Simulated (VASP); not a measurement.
# SrFeO3 (Pm-3m) in VASP: notebook

The runs below take SrFeO3 through single point, relaxation of cell and atoms, with LDA, PBEsol+D3(BJ), BLYP+D3(BJ).

Everything below comes from runs of VASP 6.6.1. Logs are shortened: lines on timing, memory, paths and dates and some standing lists are left out, and cuts for length are marked.

## (1) The cell of the first run

Symmetry: Pm-3m, No. 221, cubic system. Conventional cell: a = 3.729 Å, b = 3.729 Å, c = 3.729 Å, α = 90.00°, β = 90.00°, γ = 90.00°. Within 3.5 Å of Sr (site symmetry m-3m) lie 12 O at 2.64 Å and 8 Fe at 3.23 Å. Within 2.5 Å of Fe (site symmetry m-3m) lie 6 O at 1.86 Å. Within 2.5 Å of O (site symmetry 4/mmm) lie 2 Fe at 1.86 Å.

## (2) Single point, LDA, collinear spin, ferromagnetic start

Input file INCAR:

```
SYSTEM = SrFeO3
ALGO = Normal
EDIFF = 1E-6
ENCUT = 520
GGA = CA
ISIF = 2
ISMEAR = -1
ISPIN = 2
LASPH = .TRUE.
LCHARG = .FALSE.
LMAXMIX = 4
LORBIT = 11
LREAL = .FALSE.
LWAVE = .FALSE.
MAGMOM = 0 4.5 0 0 0
NBANDS = 30
NELM = 150
PREC = Accurate
SIGMA = 0.05
```

Input file KPOINTS:

```
k-points
0
G
  7 7 7
  0 0 0
```

Input file POSCAR:

```
SrFeO3
1.0
    3.7288436079      0.0000000000      0.0000000000
    0.0000000000      3.7288436079      0.0000000000
    0.0000000000      0.0000000000      3.7288436079
Sr Fe O
1 1 3
Direct
    0.0000000000      0.0000000000      0.0000000000
    0.5000000000      0.5000000000      0.5000000000
    0.0000000000      0.5000000000      0.5000000000
    0.5000000000      0.0000000000      0.5000000000
    0.5000000000      0.5000000000      0.0000000000
```

Potentials or basis: VASP PAW LDA potentials, release 64 (Sr_sv, Fe, O).

Run with:

```console
cat potpaw_LDA.64/Sr_sv/POTCAR potpaw_LDA.64/Fe/POTCAR potpaw_LDA.64/O/POTCAR > POTCAR
mpirun -np 1 vasp_std > vasp.out
```

OUTCAR:

```text
SYSTEM = SrFeO3
   EDIFF = 1E-6
   ENCUT = 520
   GGA = CA
   ISIF = 2
   ISMEAR = -1
   ISPIN = 2
   LASPH = .TRUE.
   LORBIT = 11
   LREAL = .FALSE.
   NELM = 150
   PREC = Accurate

 ion  position               nearest neighbor table
   1  0.000  0.000  0.000-   3 2.64   4 2.64   5 2.64   3 2.64   4 2.64   3 2.64   5 2.64   3 2.64
                             4 2.64   5 2.64   4 2.64   5 2.64   2 3.23   2 3.23   2 3.23   2 3.23
   2  0.500  0.500  0.500-   3 1.86   4 1.86   5 1.86   5 1.86   4 1.86   3 1.86   1 3.23   1 3.23
                             1 3.23   1 3.23   1 3.23   1 3.23   1 3.23   1 3.23
   3  0.000  0.500  0.500-   2 1.86   2 1.86   1 2.64   1 2.64   1 2.64   1 2.64
   4  0.500  0.000  0.500-   2 1.86   2 1.86   1 2.64   1 2.64   1 2.64   1 2.64
   5  0.500  0.500  0.000-   2 1.86   2 1.86   1 2.64   1 2.64   1 2.64   1 2.64

  LATTYP: Found a simple cubic cell.
 ALAT       =     3.7288436079

  Lattice vectors:

 A1 = (   3.7288436079,   0.0000000000,   0.0000000000)
 A2 = (   0.0000000000,   3.7288436079,   0.0000000000)
 A3 = (   0.0000000000,   0.0000000000,   3.7288436079)

Analysis of symmetry for initial positions (statically):
=====================================================================
 Subroutine PRICEL returns:
 Original cell was already a primitive cell.

 Routine SETGRP: Setting up the symmetry group for a
 simple cubic supercell.

 Subroutine GETGRP returns: Found 48 space group operations
 (whereof 48 operations were pure point group operations)
 out of a pool of 48 trial point group operations.

The static configuration has the point symmetry O_h .

Analysis of symmetry for dynamics (positions and initial velocities):
=====================================================================
 Subroutine PRICEL returns:
 Original cell was already a primitive cell.

 Routine SETGRP: Setting up the symmetry group for a
 simple cubic supercell.

 Subroutine GETGRP returns: Found 48 space group operations
 (whereof 48 operations were pure point group operations)
 out of a pool of 48 trial point group operations.

The dynamic configuration has the point symmetry O_h .

Analysis of structural, dynamic, and magnetic symmetry:
=====================================================================
 Subroutine PRICEL returns:
 Original cell was already a primitive cell.

 Routine SETGRP: Setting up the symmetry group for a
 simple cubic supercell.

 Subroutine GETGRP returns: Found 48 space group operations
 (whereof 48 operations were pure point group operations)
 out of a pool of 48 trial point group operations.

The overall configuration has the point symmetry O_h .

 Subroutine INISYM returns: Found 48 space group operations
 (whereof 48 operations are pure point group operations),
 and found     1 'primitive' translations

----------------------------------------------------------------------------------------

                                     Primitive cell

  volume of cell :      51.8469

  direct lattice vectors                    reciprocal lattice vectors
     3.728843608  0.000000000  0.000000000     0.268179657  0.000000000  0.000000000
     0.000000000  3.728843608  0.000000000     0.000000000  0.268179657  0.000000000
     0.000000000  0.000000000  3.728843608     0.000000000  0.000000000  0.268179657

  length of vectors
     3.728843608  3.728843608  3.728843608     0.268179657  0.268179657  0.268179657

  position of ions in fractional coordinates (direct lattice)
     0.000000000  0.000000000  0.000000000
     0.500000000  0.500000000  0.500000000
     0.000000000  0.500000000  0.500000000
     0.500000000  0.000000000  0.500000000
     0.500000000  0.500000000  0.000000000

  ion indices of the primitive-cell ions
   primitive index   ion index
                 1           1
                 2           2
                 3           3
                 4           4
                 5           5

----------------------------------------------------------------------------------------

[... 24 lines left out ...]
 Following reciprocal coordinates:
            Coordinates               Weight
  0.000000  0.000000  0.000000      1.000000
  0.142857  0.000000  0.000000      6.000000
  0.285714  0.000000  0.000000      6.000000
  0.428571  0.000000  0.000000      6.000000
  0.142857  0.142857  0.000000     12.000000
  0.285714  0.142857  0.000000     24.000000
[... 12 lines left out ...]
  0.428571  0.428571  0.285714     24.000000
  0.428571  0.428571  0.428571      8.000000
   k-points           NKPTS =     20   k-points in BZ     NKDIM =     20   number of bands    NBANDS=     30
   number of dos      NEDOS =    301   number of ions     NIONS =      5
   total plane-waves  NPLWV =  21952
   dimension x,y,z NGX =    28 NGY =   28 NGZ =   28
   dimension x,y,z NGXF=    56 NGYF=   56 NGZF=   56
   ions per type =               1   1   3
   NGX,Y,Z   is equivalent  to a cutoff of  12.48, 12.48, 12.48 a.u.
   NGXF,Y,Z  is equivalent  to a cutoff of  24.97, 24.97, 24.97 a.u.
 SYSTEM =  SrFeO3
   PREC   = accura    normal or accurate (medium, high low for compatibility)
   ISTART =      0    job   : 0-new  1-cont  2-samecut
   ICHARG =      2    charge: 1-file 2-atom 10-const
   ISPIN  =      2    spin polarized calculation?
   LNONCOLLINEAR =      F non collinear calculations
   LSORBIT =      F    spin-orbit coupling
   LASPH  =      T    aspherical Exc in radial PAW
   ENCUT  =  520.0 eV  38.22 Ry    6.18 a.u.   6.93  6.93  6.93*2*pi/ulx,y,z
   NELM   =    150;   NELMIN=  2; NELMDL= -5     # of ELM steps
   EDIFF  = 0.1E-05   stopping-criterion for ELM
   LREAL  =      F    real-space projection
   EDIFFG = 0.1E-04   stopping-criterion for IOM
   NSW    =      0    number of steps for IOM
   IBRION =     -1    ionic relax: 0-MD 1-quasi-New 2-CG
   NFREE  =      0    steps in history (QN), initial steepest desc. (CG)
   ISIF   =      2    stress and relaxation
   ISYM   =      2    0-nonsym 1-usesym 2-fastsym
   POTIM  = 0.5000    time-step for ionic-motion
   TEBEG  =    0.0;   TEEND  =   0.0 temperature during run
   PSTRESS=    0.0 pullay stress
   NELECT =      36.0000    total number of electrons
   NUPDOWN=      -1.0000    fix difference up-down
   EMIN   =  10.00;   EMAX   =-10.00  energy-range for DOS
   EFERMI =   0.00;   METHOD = LEGACY
   ISMEAR =    -1;   SIGMA  =   0.05  broadening in eV -4-tet -1-fermi 0-gaus
   EFERMI_NEDOS =   21; number of points for ismear=-14 and -15
   IALGO  =     38    algorithm
   IMIX   =      4    mixing-type and parameters
     AMIX     =   0.40;   BMIX     =  1.00
     AMIX_MAG =   1.60;   BMIX_MAG =  1.00
  volume/ion in A,a.u.               =      10.37        69.98
  Fermi-wavevector in a.u.,A,eV,Ry     =   1.449667  2.739473 28.593100  2.101534
  Thomas-Fermi vector in A             =   2.567367
   LORBIT       =     11    0 simple, 1 ext, 2 COOP (PROOUT), +10 PAW based schemes
   GGA     = CA    functional components
   LHFCALC =     F    Hartree Fock is set to
   AEXX    =    0.0000 exact exchange contribution
   IVDW    =     0    specifies the selected vdW correction
   LEPSILON=     F    determine dielectric tensor
   LRPA    =     F    only Hartree local field effects (RPA)
 spin polarized calculation
  energy-cutoff  :      520.00
  volume of cell :       51.85
 maximum number of plane-waves:      1409
 NGX is ok and might be reduce to    28
   NGX = 13   NGY = 13   NGZ = 13

 number of electron      35.9999990 magnetization       2.9338361

 Free energy of the ion-electron system (eV)
  ---------------------------------------------------
  ext. energy  EPLUGINS =         0.00000000
  ---------------------------------------------------
  free energy    TOTEN  =       -38.87735587 eV

  energy without entropy =      -38.86840407  energy(sigma->0) =      -38.87287997

 E-fermi :   4.2415     XC(G=0): -12.4167

 val. band max:        4.2018901217   @ k =   0.4286   0.1429   0.1429
 cond. band min:       4.2898374093   @ k =   0.2857   0.1429   0.1429
 fundamental gap:      0.0879472876
 Fermi energy:         4.2415137234

 spin component 1

 k-point     1 :       0.0000    0.0000    0.0000
  band No.  band energies     occupation
      1     -28.3249      1.00000
      2     -14.7753      1.00000
      3     -13.0701      1.00000
      4     -13.0701      1.00000
      5     -10.4945      1.00000
      6     -10.4945      1.00000
[... 649 lines left out ...]
     29      19.4455      0.00000
     30      19.4455      0.00000
 Fermi energy:         4.2415137234

 spin component 2

 k-point     1 :       0.0000    0.0000    0.0000
  band No.  band energies     occupation
      1     -28.3102      1.00000
      2     -14.5190      1.00000
      3     -12.7684      1.00000
      4     -12.7684      1.00000
      5     -10.4717      1.00000
      6     -10.4717      1.00000
[... 649 lines left out ...]
     29      19.6262      0.00000
     30      19.6262      0.00000

------------------------ aborting loop because EDIFF is reached ----------------------------------------

  FORCE on cell =-STRESS in cart. coord.  units (eV):
  Direction    XX          YY          ZZ          XY          YZ          ZX
  --------------------------------------------------------------------------------------
  -------------------------------------------------------------------------------------
  Total        0.4463359      0.4463359      0.4463359     -0.0000000     -0.0000000      0.0000000
  in kB       13.7927187     13.7927187     13.7927187     -0.0000000     -0.0000000      0.0000000
  external PRESSURE =      13.7927187 kB  Pullay stress =       0.0000000 kB

 VOLUME and BASIS-vectors are now :
 -----------------------------------------------------------------------------
  energy-cutoff  :      520.00
  volume of cell :       51.85
      direct lattice vectors                 reciprocal lattice vectors
     3.728843608  0.000000000  0.000000000     0.268179657  0.000000000  0.000000000
     0.000000000  3.728843608  0.000000000     0.000000000  0.268179657  0.000000000
     0.000000000  0.000000000  3.728843608     0.000000000  0.000000000  0.268179657

 POSITION                                       TOTAL-FORCE (eV/Angst)
 -----------------------------------------------------------------------------------
      0.00000      0.00000      0.00000         0.000000      0.000000      0.000000
      1.86442      1.86442      1.86442         0.000000      0.000000      0.000000
      0.00000      1.86442      1.86442         0.000000      0.000000      0.000000
      1.86442      0.00000      1.86442         0.000000      0.000000      0.000000
      1.86442      1.86442      0.00000         0.000000      0.000000      0.000000
 -----------------------------------------------------------------------------------
    total drift:                                0.000000      0.000000      0.000000

  FREE ENERGIE OF THE ION-ELECTRON SYSTEM (eV)
  ---------------------------------------------------
  free  energy   TOTEN  =       -38.8773558692 eV

  energy  without entropy=      -38.8684040659  energy(sigma->0) =      -38.87287997

 total charge

# of ion       s       p       d       tot
------------------------------------------
    1        2.004   5.809   0.263   8.077
    2        0.470   0.801   6.200   7.471
    3        1.556   3.443   0.000   5.000
    4        1.556   3.443   0.000   5.000
    5        1.556   3.443   0.000   5.000
--------------------------------------------------
tot          7.143  16.941   6.463  30.547

 magnetization (x)

# of ion       s       p       d       tot
------------------------------------------
    1        0.002   0.007   0.009   0.018
    2        0.009   0.004   2.310   2.322
    3        0.008   0.130   0.000   0.138
    4        0.008   0.130   0.000   0.138
    5        0.008   0.130   0.000   0.138
--------------------------------------------------
tot          0.036   0.400   2.319   2.755
```

Wall time 54 s (1 thread of Intel Xeon Platinum 8488C (Sapphire Rapids), shared host); peak memory 0.18 GiB.

What came out:

* Free energy: -38.8774 eV
* Pressure: 1.4 GPa
* Net moment: 2.93 μB per cell
* Site moments: Sr +0.02; Fe +2.32; O +0.14 μB
* Valence electrons inside the program's atomic spheres: Sr 8.08; Fe 7.47; O 5.00

Levels at points of the mesh, in eV from the Fermi level:
Spin up:
```
           k point  band 18  band 19  band 20  band 21  band 22  band 23
(0.00, 0.00, 0.00)    -1.62    -1.29    -1.29    -1.29     4.90     4.90
```
Spin down:
```tsv
k point	band 14	band 15	band 16	band 17	band 18	band 19
(0.00, 0.00, 0.00)	-1.05	-1.05	-1.05	-1.03	-1.03	-1.03
```

Caveat: a cell with one magnetic atom can't hold antiferromagnetic order, which such compounds often take; semilocal functionals often make such compounds metallic where correlation or magnetic order opens a gap, which also shifts bond lengths. With open d or f shells a metallic result of LDA can be an artefact of self-interaction; +U or a hybrid may open a gap.

[end of part 1 of 3]
